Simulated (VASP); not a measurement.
# PdPt3 (I4/mmm) in VASP: single point with PBEsol

Aim: the single point of PdPt3 with PBEsol.

Program: VASP 6.6.1. These are calculated values, not measurements. Logs are shortened: lines on timing, memory, paths and dates and some standing lists are left out, and cuts for length are marked.

**1. The cell of the first run**

It takes space group I4/mmm (No. 139, tetragonal). The conventional cell has a = 3.944 Å, b = 3.944 Å, c = 7.831 Å, α = 90.00°, β = 90.00°, γ = 90.00°. Within 3.7 Å of Pd (site symmetry 4/mmm) lie 12 Pt at 2.78 to 2.79 Å. Pt (site symmetry -4m2) has 4 Pd at 2.78 Å and 8 Pt at 2.78 to 2.79 Å within 3.7 Å. Pt (site symmetry 4/mmm) has 8 Pt at 2.78 Å and 4 Pd at 2.79 Å within 3.7 Å.

**2. Single point, PBEsol**

Contents of INCAR:

```
ALGO = Normal
EDIFF = 1E-7
ENCUT = 520
GGA = PS
ISIF = 2
ISMEAR = -1
LASPH = True
LCHARG = True
LELF = True
LREAL = False
LVHAR = True
LWAVE = False
NBANDS = 28
NELM = 100
PREC = Accurate
SIGMA = 0.1
```

Contents of KPOINTS:

```
k-points
0
Gamma
  8 8 8
```

Contents of POSCAR:

```
PdPt3
1.0
   -1.9719360000      1.9719360000      3.9157340000
    1.9719360000     -1.9719360000      3.9157340000
    1.9719360000      1.9719360000     -3.9157340000
Pd Pt
1 3
Direct
    0.0000000000      0.0000000000      0.0000000000
    0.7500000000      0.2500000000      0.5000000000
    0.2500000000      0.7500000000      0.5000000000
    0.5000000000      0.5000000000      0.0000000000
```

Potentials or basis: VASP PAW PBE potentials, release 64 (Pd, Pt).

Run with:

```
$ cat potpaw_PBE.64/Pd/POTCAR potpaw_PBE.64/Pt/POTCAR > POTCAR
$ mpirun -np 1 vasp_std > vasp.out
```

OUTCAR:

```text
EDIFF = 1E-7
   ENCUT = 520
   GGA = PS
   ISIF = 2
   ISMEAR = -1
   LASPH = True
   LREAL = False
   NELM = 100
   PREC = Accurate

 ion  position               nearest neighbor table
   1  0.000  0.000  0.000-   2 2.78   3 2.78   2 2.78   3 2.78   2 2.78   3 2.78   2 2.78   3 2.78
                             4 2.79   4 2.79   4 2.79   4 2.79
   2  0.750  0.250  0.500-   4 2.78   1 2.78   1 2.78   4 2.78   1 2.78   4 2.78   4 2.78   1 2.78
                             3 2.79   3 2.79   3 2.79   3 2.79
   3  0.250  0.750  0.500-   1 2.78   4 2.78   1 2.78   4 2.78   1 2.78   4 2.78   1 2.78   4 2.78
                             2 2.79   2 2.79   2 2.79   2 2.79
   4  0.500  0.500  0.000-   3 2.78   2 2.78   2 2.78   3 2.78   2 2.78   3 2.78   3 2.78   2 2.78
                             1 2.79   1 2.79   1 2.79   1 2.79

  LATTYP: Found a body centered tetragonal cell.
 ALAT       =     3.9438720000
 C/A-ratio  =     1.9857307742

  Lattice vectors:

 A1 = (  -1.9719360000,   1.9719360000,   3.9157340000)
 A2 = (   1.9719360000,  -1.9719360000,   3.9157340000)
 A3 = (   1.9719360000,   1.9719360000,  -3.9157340000)

Analysis of symmetry for initial positions (statically):
=====================================================================
 Subroutine PRICEL returns:
 Original cell was already a primitive cell.

 Routine SETGRP: Setting up the symmetry group for a
 body centered tetragonal supercell.

 Subroutine GETGRP returns: Found 16 space group operations
 (whereof 16 operations were pure point group operations)
 out of a pool of 16 trial point group operations.

The static configuration has the point symmetry D_4h.

Analysis of symmetry for dynamics (positions and initial velocities):
=====================================================================
 Subroutine PRICEL returns:
 Original cell was already a primitive cell.

 Routine SETGRP: Setting up the symmetry group for a
 body centered tetragonal supercell.

 Subroutine GETGRP returns: Found 16 space group operations
 (whereof 16 operations were pure point group operations)
 out of a pool of 16 trial point group operations.

The dynamic configuration has the point symmetry D_4h.

 Subroutine INISYM returns: Found 16 space group operations
 (whereof 16 operations are pure point group operations),
 and found     1 'primitive' translations

----------------------------------------------------------------------------------------

                                     Primitive cell

  volume of cell :      60.9058

  direct lattice vectors                    reciprocal lattice vectors
    -1.971936000  1.971936000  3.915734000     0.000000000  0.253557925  0.127689981
     1.971936000 -1.971936000  3.915734000     0.253557925  0.000000000  0.127689981
     1.971936000  1.971936000 -3.915734000     0.253557925  0.253557925  0.000000000

  length of vectors
     4.807289874  4.807289874  4.807289874     0.283894967  0.283894967  0.358585056

  position of ions in fractional coordinates (direct lattice)
     0.000000000  0.000000000  0.000000000
     0.750000000  0.250000000  0.500000000
     0.250000000  0.750000000  0.500000000
     0.500000000  0.500000000  0.000000000

  ion indices of the primitive-cell ions
   primitive index   ion index
                 1           1
                 2           2
                 3           3
                 4           4

----------------------------------------------------------------------------------------

 KPOINTS: k-points

Automatic generation of k-mesh.
 Grid dimensions read from file:
 generate k-points for:    8    8    8

 Generating k-lattice:

  Cartesian coordinates                     Fractional coordinates (reciprocal lattice)
     0.000000000  0.031694741  0.015961248     0.125000000  0.000000000  0.000000000
     0.031694741  0.000000000  0.015961248     0.000000000  0.125000000  0.000000000
     0.031694741  0.031694741  0.000000000     0.000000000  0.000000000  0.125000000

  Length of vectors
     0.035486871  0.035486871  0.044823132

  Shift w.r.t. Gamma in fractional coordinates (k-lattice)
     0.000000000  0.000000000  0.000000000

 Subroutine IBZKPT returns following result:
 ===========================================

 Found     59 irreducible k-points:

 Following reciprocal coordinates:
            Coordinates               Weight
  0.000000  0.000000  0.000000      1.000000
  0.125000 -0.000000  0.000000      8.000000
  0.250000 -0.000000  0.000000      8.000000
  0.375000  0.000000  0.000000      8.000000
  0.500000 -0.000000  0.000000      4.000000
  0.125000  0.125000  0.000000      8.000000
[... 16 lines left out ...]
  0.250000  0.125000  0.125000     16.000000
  0.375000  0.125000  0.125000      8.000000
 [... further k-points ...]
   k-points           NKPTS =     59   k-points in BZ     NKDIM =     59   number of bands    NBANDS=     28
   number of dos      NEDOS =    301   number of ions     NIONS =      4
   total plane-waves  NPLWV =  46656
   dimension x,y,z NGX =    36 NGY =   36 NGZ =   36
   dimension x,y,z NGXF=    72 NGYF=   72 NGZF=   72
   ions per type =               1   3
   NGX,Y,Z   is equivalent  to a cutoff of  12.45, 12.45, 12.45 a.u.
   NGXF,Y,Z  is equivalent  to a cutoff of  24.90, 24.90, 24.90 a.u.
 SYSTEM =  unknown system
   PREC   = accura    normal or accurate (medium, high low for compatibility)
   ISTART =      0    job   : 0-new  1-cont  2-samecut
   ICHARG =      2    charge: 1-file 2-atom 10-const
   ISPIN  =      1    spin polarized calculation?
   LNONCOLLINEAR =      F non collinear calculations
   LSORBIT =      F    spin-orbit coupling
   LASPH  =      T    aspherical Exc in radial PAW
   ENCUT  =  520.0 eV  38.22 Ry    6.18 a.u.   8.94  8.94  8.94*2*pi/ulx,y,z
   NELM   =    100;   NELMIN=  2; NELMDL= -5     # of ELM steps
   EDIFF  = 0.1E-06   stopping-criterion for ELM
   LREAL  =      F    real-space projection
   EDIFFG = 0.1E-05   stopping-criterion for IOM
   NSW    =      0    number of steps for IOM
   IBRION =     -1    ionic relax: 0-MD 1-quasi-New 2-CG
   NFREE  =      0    steps in history (QN), initial steepest desc. (CG)
   ISIF   =      2    stress and relaxation
   ISYM   =      2    0-nonsym 1-usesym 2-fastsym
   POTIM  = 0.5000    time-step for ionic-motion
   TEBEG  =    0.0;   TEEND  =   0.0 temperature during run
   PSTRESS=    0.0 pullay stress
   NELECT =      40.0000    total number of electrons
   NUPDOWN=      -1.0000    fix difference up-down
   EMIN   =  10.00;   EMAX   =-10.00  energy-range for DOS
   EFERMI =   0.00;   METHOD = LEGACY
   ISMEAR =    -1;   SIGMA  =   0.10  broadening in eV -4-tet -1-fermi 0-gaus
   EFERMI_NEDOS =   21; number of points for ismear=-14 and -15
   IALGO  =     38    algorithm
   IMIX   =      4    mixing-type and parameters
     AMIX     =   0.40;   BMIX     =  1.00
     AMIX_MAG =   1.60;   BMIX_MAG =  1.00
  volume/ion in A,a.u.               =      15.23       102.75
  Fermi-wavevector in a.u.,A,eV,Ry     =   1.423012  2.689103 27.551296  2.024963
  Thomas-Fermi vector in A             =   2.543655
   LORBIT       =      0    0 simple, 1 ext, 2 COOP (PROOUT), +10 PAW based schemes
   GGA     = PS    functional components
   LHFCALC =     F    Hartree Fock is set to
   AEXX    =    0.0000 exact exchange contribution
   IVDW    =     0    specifies the selected vdW correction
   LEPSILON=     F    determine dielectric tensor
   LRPA    =     F    only Hartree local field effects (RPA)
 non-spin polarized calculation
  energy-cutoff  :      520.00
  volume of cell :       60.91
 maximum number of plane-waves:      1662
   NGX = 17   NGY = 17   NGZ = 17

 number of electron      39.9999998 magnetization

 Free energy of the ion-electron system (eV)
  ---------------------------------------------------
  ext. energy  EPLUGINS =         0.00000000
  ---------------------------------------------------
  free energy    TOTEN  =       -27.04235854 eV

  energy without entropy =      -26.81402449  energy(sigma->0) =      -26.92819151

 E-fermi :  10.4434     XC(G=0): -13.4825

 val. band max:       10.4352420751   @ k =   0.1250  -0.0000   0.0000
 cond. band min:      10.4448378390   @ k =  -0.2500  -0.2500   0.1250
 fundamental gap:      0.0095957639
 Fermi energy:        10.4433838202

 k-point     1 :       0.0000    0.0000    0.0000
  band No.  band energies     occupation
      1       0.9875      2.00000
      2       3.9323      2.00000
      3       4.3142      2.00000
      4       5.0657      2.00000
      5       5.4183      2.00000
      6       6.1717      2.00000
[... 20 lines left out ...]
     27      19.0926      0.00000
     28      19.0926      0.00000

 k-point     2 :       0.1250   -0.0000    0.0000
  band No.  band energies     occupation
      1       1.2369      2.00000
      2       4.0954      2.00000
      3       4.4571      2.00000
      4       5.1039      2.00000
      5       5.4015      2.00000
      6       5.8146      2.00000
[... 20 lines left out ...]
     27      19.6260      0.00000
     28      19.9881      0.00000

 k-point     3 :       0.2500   -0.0000    0.0000
  band No.  band energies     occupation
      1       1.9455      2.00000
      2       4.5532      2.00000
      3       4.8720      2.00000
      4       5.0430      2.00000
      5       5.3561      2.00000
      6       5.5698      2.00000
[... 20 lines left out ...]
     27      20.1539      0.00000
     28      20.6900      0.00000

 k-point     4 :       0.3750    0.0000    0.0000
  band No.  band energies     occupation
      1       2.9770      2.00000
      2       5.0852      2.00000
      3       5.1145      2.00000
      4       5.2168      2.00000
      5       5.5045      2.00000
      6       5.5202      2.00000
[... 578 lines left out ...]
     27      17.8254      0.00000
     28      22.1234      0.00000

 k-point    23 :       0.2500    0.1250    0.1250
  band No.  band energies     occupation
      1       3.3293      2.00000
      2       4.4549      2.00000
      3       4.7009      2.00000
      4       4.9966      2.00000
      5       5.8669      2.00000
      6       6.1727      2.00000
[... 20 lines left out ...]
     27      18.9585      0.00000
     28      23.3840      0.00000

 k-point    24 :       0.3750    0.1250    0.1250
  band No.  band energies     occupation
      1       3.8344      2.00000
      2       4.1654      2.00000
      3       4.8185      2.00000
      4       5.0331      2.00000
      5       5.9136      2.00000
      6       6.1424      2.00000
[... 20 lines left out ...]
     27      20.8526      0.00000
     28      21.4600      0.00000

 [... further k-points ...]
[... 5 lines left out ...]
  --------------------------------------------------------------------------------------
  -------------------------------------------------------------------------------------
  Total       -2.2865373     -2.2865373     -2.1585405      0.0000000      0.0000000      0.0000000
  in kB      -60.1492305    -60.1492305    -56.7821704      0.0000000      0.0000000      0.0000000
  external PRESSURE =     -59.0268771 kB  Pullay stress =       0.0000000 kB

 VOLUME and BASIS-vectors are now :
 -----------------------------------------------------------------------------
  energy-cutoff  :      520.00
  volume of cell :       60.91
      direct lattice vectors                 reciprocal lattice vectors
    -1.971936000  1.971936000  3.915734000     0.000000000  0.253557925  0.127689981
     1.971936000 -1.971936000  3.915734000     0.253557925  0.000000000  0.127689981
     1.971936000  1.971936000 -3.915734000     0.253557925  0.253557925  0.000000000

 POSITION                                       TOTAL-FORCE (eV/Angst)
 -----------------------------------------------------------------------------------
      0.00000      0.00000      0.00000         0.000000     -0.000000      0.000000
     -0.00000      1.97194      1.95787        -0.000000      0.000000     -0.000000
      1.97194     -0.00000      1.95787        -0.000000     -0.000000      0.000000
      0.00000      0.00000      3.91573         0.000000     -0.000000      0.000000
 -----------------------------------------------------------------------------------
    total drift:                               -0.000000      0.000000      0.000000

  FREE ENERGIE OF THE ION-ELECTRON SYSTEM (eV)
  ---------------------------------------------------
  free  energy   TOTEN  =       -27.0423585388 eV

  energy  without entropy=      -26.8140244904  energy(sigma->0) =      -26.92819151
```

Run time: 77 s. Hardware: 1 thread of Intel Xeon Platinum 8488C (Sapphire Rapids), shared host; peak memory 0.25 GiB.

What came out:

```yaml
Free_energy: -27.0424 eV
Pressure: -5.9 GPa
Band_gap_on_the_k_mesh: zero (band 20 reaches 10.89 eV, above the bottom of band 21 at 10.23 eV)
```

Caveat: the PAW data sets were made with another functional, which shifts forces and pressure a little; spin-orbit coupling is left out, which moves the levels of the heavy elements.
